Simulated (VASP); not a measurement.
# Al5W (P6_322) in VASP: single point with r2SCAN

Aim: the single point of Al5W with r2SCAN.

Everything below comes from runs of VASP 6.6.1. Logs are shortened: lines on timing, memory, paths and dates and some standing lists are left out, and cuts for length are marked.

## 1. The crystal as given

It takes space group P6_322 (No. 182, hexagonal). Conventional cell: a = 4.870 Å, b = 4.870 Å, c = 8.827 Å, α = 90.00°, β = 90.00°, γ = 120.00°. Around Al (site symmetry 32) lie 9 Al at 2.75 to 2.81 Å and 3 W at 2.81 Å. Al (site symmetry 32) has 9 Al at 2.73 to 2.81 Å and 3 W at 2.81 Å as nearest neighbours. Around Al (site symmetry 2) lie 10 Al at 2.73 to 2.84 Å and 2 W at 2.73 Å. Around W (site symmetry 32) lie 12 Al at 2.73 to 2.81 Å.

The cell comes from a database or a generator and needn't be the stable form of this composition.

## 2. Single point, r2SCAN

POSCAR

```
Al5W
1.0
    4.8696334748      0.0000000000      0.0000000000
   -2.4348167374      4.2172262963      0.0000000000
    0.0000000000      0.0000000000      8.8268814519
Al W
10 2
Direct
    0.0000000000      0.0000000000      0.7500000000
    0.0000000000      0.0000000000      0.2500000000
    0.3333333333      0.6666666667      0.7500000000
    0.6666666667      0.3333333333      0.2500000000
    0.3370712859      0.3370712859      0.0000000000
    0.0000000000      0.3370712859      0.5000000000
    0.3370712859      0.0000000000      0.5000000000
    0.6629287141      0.0000000000      0.0000000000
    0.0000000000      0.6629287141      0.0000000000
    0.6629287141      0.6629287141      0.5000000000
    0.3333333333      0.6666666667      0.2500000000
    0.6666666667      0.3333333333      0.7500000000
```

INCAR.step1

```
SYSTEM = Al5W
ALGO = Normal
EDIFF = 1E-4
ENCUT = 520
GGA = PE
ISMEAR = 0
LASPH = .True.
LCHARG = .False.
LREAL = .False.
LWAVE = .True.
NBANDS = 41
NELM = 100
PREC = Accurate
SIGMA = 0.1
```

INCAR.step2

```
SYSTEM = Al5W
ALGO = Normal
EDIFF = 1E-7
ENCUT = 520
ISIF = 2
ISMEAR = 0
ISTART = 1
LASPH = .True.
LCHARG = .False.
LMIXTAU = .True.
LREAL = .False.
LWAVE = .False.
METAGGA = R2SCAN
NBANDS = 41
NELM = 100
PREC = Accurate
SIGMA = 0.1
```

KPOINTS

```
k-points
0
Gamma
  9 9 4
  0 0 0
```

Potentials or basis: VASP PAW PBE potentials, release 64 (Al, W_sv).

Launch:

```
$ cat potpaw_PBE.64/Al/POTCAR potpaw_PBE.64/W_sv/POTCAR > POTCAR
$ cp INCAR.step1 INCAR
$ mpirun -np 1 vasp_std > vasp.out
$ cp INCAR.step2 INCAR
$ mpirun -np 1 vasp_std > vasp.out
```

OUTCAR:

```text
SYSTEM = Al5W
   EDIFF = 1E-7
   ENCUT = 520
   ISIF = 2
   ISMEAR = 0
   ISTART = 1
   LASPH = .True.
   LREAL = .False.
   METAGGA = R2SCAN
   NELM = 100
   PREC = Accurate

 ion  position               nearest neighbor table
   1  0.000  0.000  0.750-   7 2.75   8 2.75   5 2.75   6 2.75   9 2.75  10 2.75   3 2.81  12 2.81
                            12 2.81   3 2.81  12 2.81   3 2.81
   2  0.000  0.000  0.250-   7 2.75   8 2.75   5 2.75   6 2.75   9 2.75  10 2.75   4 2.81  11 2.81
                             4 2.81  11 2.81   4 2.81  11 2.81
   3  0.333  0.667  0.750-   9 2.73   7 2.73   6 2.73   8 2.73  10 2.73   5 2.73   1 2.81  12 2.81
                            12 2.81   1 2.81   1 2.81  12 2.81
   4  0.667  0.333  0.250-   6 2.73   8 2.73   9 2.73   7 2.73   5 2.73  10 2.73  11 2.81   2 2.81
                            11 2.81   2 2.81   2 2.81  11 2.81
   5  0.337  0.337  0.000-   4 2.73  12 2.73  11 2.73   3 2.73   1 2.75   2 2.75   9 2.80   9 2.80
                             8 2.80   8 2.80   8 2.84   9 2.84
   6  0.000  0.337  0.500-   4 2.73  12 2.73  11 2.73   3 2.73   1 2.75   2 2.75  10 2.80  10 2.80
                             7 2.80   7 2.80   7 2.84  10 2.84
   7  0.337  0.000  0.500-   3 2.73  11 2.73   4 2.73  12 2.73   1 2.75   2 2.75   6 2.80  10 2.80
                            10 2.80   6 2.80   6 2.84  10 2.84
   8  0.663  0.000  0.000-   4 2.73  12 2.73  11 2.73   3 2.73   1 2.75   2 2.75   5 2.80   9 2.80
                             5 2.80   9 2.80   5 2.84   9 2.84
   9  0.000  0.663  0.000-   3 2.73  11 2.73   4 2.73  12 2.73   1 2.75   2 2.75   5 2.80   5 2.80
                             8 2.80   8 2.80   8 2.84   5 2.84
  10  0.663  0.663  0.500-   3 2.73  11 2.73   4 2.73  12 2.73   1 2.75   2 2.75   6 2.80   6 2.80
                             7 2.80   7 2.80   7 2.84   6 2.84
  11  0.333  0.667  0.250-   9 2.73   7 2.73   6 2.73   8 2.73  10 2.73   5 2.73   2 2.81   4 2.81
                             4 2.81   2 2.81   2 2.81   4 2.81
  12  0.667  0.333  0.750-   6 2.73   8 2.73   9 2.73   7 2.73   5 2.73  10 2.73   3 2.81   1 2.81
                             3 2.81   1 2.81   1 2.81   3 2.81

  LATTYP: Found a hexagonal cell.
 ALAT       =     4.8696334748
 C/A-ratio  =     1.8126377473

  Lattice vectors:

 A1 = (   4.8696334748,   0.0000000000,   0.0000000000)
 A2 = (  -2.4348167374,   4.2172262963,   0.0000000000)
 A3 = (   0.0000000000,   0.0000000000,   8.8268814519)

Analysis of symmetry for initial positions (statically):
=====================================================================
 Subroutine PRICEL returns:
 Original cell was already a primitive cell.

 Routine SETGRP: Setting up the symmetry group for a
 hexagonal supercell.

 Subroutine GETGRP returns: Found 12 space group operations
 (whereof  6 operations were pure point group operations)
 out of a pool of 24 trial point group operations.

The static configuration has the point symmetry D_3 .
 The point group associated with its full space group is D_6 .

Analysis of symmetry for dynamics (positions and initial velocities):
=====================================================================
 Subroutine PRICEL returns:
 Original cell was already a primitive cell.

 Routine SETGRP: Setting up the symmetry group for a
 hexagonal supercell.

 Subroutine GETGRP returns: Found 12 space group operations
 (whereof  6 operations were pure point group operations)
 out of a pool of 24 trial point group operations.

The dynamic configuration has the point symmetry D_3 .
 The point group associated with its full space group is D_6 .

 Subroutine INISYM returns: Found 12 space group operations
 (whereof  6 operations are pure point group operations),
 and found     1 'primitive' translations

----------------------------------------------------------------------------------------

                                     Primitive cell

  volume of cell :     181.2719

  direct lattice vectors                    reciprocal lattice vectors
     4.869633475  0.000000000  0.000000000     0.205354264  0.118561340  0.000000000
    -2.434816737  4.217226296  0.000000000     0.000000000  0.237122680  0.000000000
     0.000000000  0.000000000  8.826881452     0.000000000  0.000000000  0.113290295

  length of vectors
     4.869633475  4.869633475  8.826881452     0.237122680  0.237122680  0.113290295

  position of ions in fractional coordinates (direct lattice)
[... 32 lines left out ...]
Automatic generation of k-mesh.
 Grid dimensions read from file:
 generate k-points for:    9    9    4

 Generating k-lattice:

  Cartesian coordinates                     Fractional coordinates (reciprocal lattice)
     0.022817140  0.013173482  0.000000000     0.111111111  0.000000000  0.000000000
     0.000000000  0.026346964  0.000000000     0.000000000  0.111111111  0.000000000
     0.000000000  0.000000000  0.028322574     0.000000000  0.000000000  0.250000000

  Length of vectors
     0.026346964  0.026346964  0.028322574

  Shift w.r.t. Gamma in fractional coordinates (k-lattice)
     0.000000000  0.000000000  0.000000000

 Subroutine IBZKPT returns following result:
 ===========================================

 Found     36 irreducible k-points:

 Following reciprocal coordinates:
            Coordinates               Weight
  0.000000  0.000000  0.000000      1.000000
  0.111111 -0.000000  0.000000      6.000000
  0.222222 -0.000000  0.000000      6.000000
  0.333333  0.000000  0.000000      6.000000
  0.444444 -0.000000  0.000000      6.000000
  0.111111  0.111111  0.000000      6.000000
[... 16 lines left out ...]
  0.333333  0.222222  0.250000     24.000000
  0.333333  0.333333  0.250000      4.000000
 [... further k-points ...]
   k-points           NKPTS =     36   k-points in BZ     NKDIM =     36   number of bands    NBANDS=     41
   number of dos      NEDOS =    301   number of ions     NIONS =     12
   total plane-waves  NPLWV =  90720
   dimension x,y,z NGX =    36 NGY =   36 NGZ =   70
   dimension x,y,z NGXF=    72 NGYF=   72 NGZF=  140
   ions per type =              10   2
   NGX,Y,Z   is equivalent  to a cutoff of  12.29, 12.29, 13.18 a.u.
   NGXF,Y,Z  is equivalent  to a cutoff of  24.58, 24.58, 26.37 a.u.
 SYSTEM =  Al5W
   PREC   = accura    normal or accurate (medium, high low for compatibility)
   ISTART =      1    job   : 0-new  1-cont  2-samecut
   ICHARG =      0    charge: 1-file 2-atom 10-const
   ISPIN  =      1    spin polarized calculation?
   LNONCOLLINEAR =      F non collinear calculations
   LSORBIT =      F    spin-orbit coupling
   LASPH  =      T    aspherical Exc in radial PAW
   ENCUT  =  520.0 eV  38.22 Ry    6.18 a.u.   9.05  9.05 16.41*2*pi/ulx,y,z
   NELM   =    100;   NELMIN=  2; NELMDL=  0     # of ELM steps
   EDIFF  = 0.1E-06   stopping-criterion for ELM
   LREAL  =      F    real-space projection
   EDIFFG = 0.1E-05   stopping-criterion for IOM
   NSW    =      0    number of steps for IOM
   IBRION =     -1    ionic relax: 0-MD 1-quasi-New 2-CG
   NFREE  =      0    steps in history (QN), initial steepest desc. (CG)
   ISIF   =      2    stress and relaxation
   ISYM   =      2    0-nonsym 1-usesym 2-fastsym
   POTIM  = 0.5000    time-step for ionic-motion
   TEBEG  =    0.0;   TEEND  =   0.0 temperature during run
   PSTRESS=    0.0 pullay stress
   NELECT =      58.0000    total number of electrons
   NUPDOWN=      -1.0000    fix difference up-down
   EMIN   =  10.00;   EMAX   =-10.00  energy-range for DOS
   EFERMI =   0.00;   METHOD = LEGACY
   ISMEAR =     0;   SIGMA  =   0.10  broadening in eV -4-tet -1-fermi 0-gaus
   EFERMI_NEDOS =   21; number of points for ismear=-14 and -15
   IALGO  =     38    algorithm
   IMIX   =      4    mixing-type and parameters
     AMIX     =   0.40;   BMIX     =  1.00
     AMIX_MAG =   1.60;   BMIX_MAG =  1.00
  volume/ion in A,a.u.               =      15.11       101.94
  Fermi-wavevector in a.u.,A,eV,Ry     =   1.119715  2.115954 17.058451  1.253761
  Thomas-Fermi vector in A             =   2.256356
   LORBIT       =      0    0 simple, 1 ext, 2 COOP (PROOUT), +10 PAW based schemes
   METAGGA = R2SCAN    functional components
   LHFCALC =     F    Hartree Fock is set to
   AEXX    =    0.0000 exact exchange contribution
   IVDW    =     0    specifies the selected vdW correction
   LEPSILON=     F    determine dielectric tensor
   LRPA    =     F    only Hartree local field effects (RPA)
 non-spin polarized calculation
 Gauss-broadening in eV      SIGMA  =   0.10
  energy-cutoff  :      520.00
  volume of cell :      181.27
 maximum number of plane-waves:      4911
   NGX = 19   NGY = 19   NGZ = 33

 number of electron      58.0000002 magnetization

 Free energy of the ion-electron system (eV)
  ---------------------------------------------------
  ext. energy  EPLUGINS =         0.00000000
  ---------------------------------------------------
  free energy    TOTEN  =      -172.31431983 eV

  energy without entropy =     -172.30483471  energy(sigma->0) =     -172.30957727

 E-fermi :   9.2058     XC(G=0): -11.9157

 val. band max:        9.1713372177   @ k =   0.2222   0.2222   0.5000
 cond. band min:       9.2159599382   @ k =   0.0000   0.0000   0.0000
 fundamental gap:      0.0446227205
 Fermi energy:         9.2058280485

 k-point     1 :       0.0000    0.0000    0.0000
  band No.  band energies     occupation
      1     -66.1839      2.00000
      2     -66.1838      2.00000
      3     -29.9146      2.00000
      4     -29.9126      2.00000
      5     -29.7405      2.00000
      6     -29.7405      2.00000
[... 1045 lines left out ...]
     40      13.5005      0.00000
     41      13.7881      0.00000

 [... further k-points ...]
[... 5 lines left out ...]
  --------------------------------------------------------------------------------------
  -------------------------------------------------------------------------------------
  Total       -0.3703956     -0.3703956     -0.3940233     -0.0000000      0.0000000      0.0000000
  in kB       -3.2737530     -3.2737530     -3.4825870     -0.0000000      0.0000000      0.0000000
  external PRESSURE =      -3.3433644 kB  Pullay stress =       0.0000000 kB

 VOLUME and BASIS-vectors are now :
 -----------------------------------------------------------------------------
  energy-cutoff  :      520.00
  volume of cell :      181.27
      direct lattice vectors                 reciprocal lattice vectors
     4.869633475  0.000000000  0.000000000     0.205354264  0.118561340  0.000000000
    -2.434816737  4.217226296  0.000000000     0.000000000  0.237122680  0.000000000
     0.000000000  0.000000000  8.826881452     0.000000000  0.000000000  0.113290295

 POSITION                                       TOTAL-FORCE (eV/Angst)
 -----------------------------------------------------------------------------------
      0.00000      0.00000      6.62016        -0.000000     -0.000000      0.000000
      0.00000      0.00000      2.20672        -0.000000      0.000000      0.000000
     -0.00000      2.81148      6.62016        -0.000000     -0.000000      0.000000
      2.43482      1.40574      2.20672        -0.000000      0.000000      0.000000
      0.82071      1.42151      0.00000         0.000841      0.001457      0.000000
     -0.82071      1.42151      4.41344        -0.000841      0.001457      0.000000
      1.64141      0.00000      4.41344         0.001682      0.000000      0.000000
      3.22822      0.00000      0.00000        -0.001682      0.000000     -0.000000
     -1.61411      2.79572      0.00000         0.000841     -0.001457      0.000000
      1.61411      2.79572      4.41344        -0.000841     -0.001457      0.000000
     -0.00000      2.81148      2.20672        -0.000000      0.000000      0.000000
      2.43482      1.40574      6.62016        -0.000000     -0.000000      0.000000
 -----------------------------------------------------------------------------------
    total drift:                               -0.000000      0.000000     -0.000000

  FREE ENERGIE OF THE ION-ELECTRON SYSTEM (eV)
  ---------------------------------------------------
  free  energy   TOTEN  =      -172.3143198250 eV

  energy  without entropy=     -172.3048347070  energy(sigma->0) =     -172.30957727
```

Run time: 24 min. Hardware: 1 thread of Intel Xeon Platinum 8375C at 2.90GHz (Ice Lake), shared host; peak memory 0.44 GiB.

Results:

```yaml
Free_energy: -172.3143 eV
Pressure: -0.3 GPa
Band_gap_on_the_k_mesh: none (metal or under the smearing width)
```

Caveat: the PAW data sets were made with another functional, which shifts forces and pressure a little.
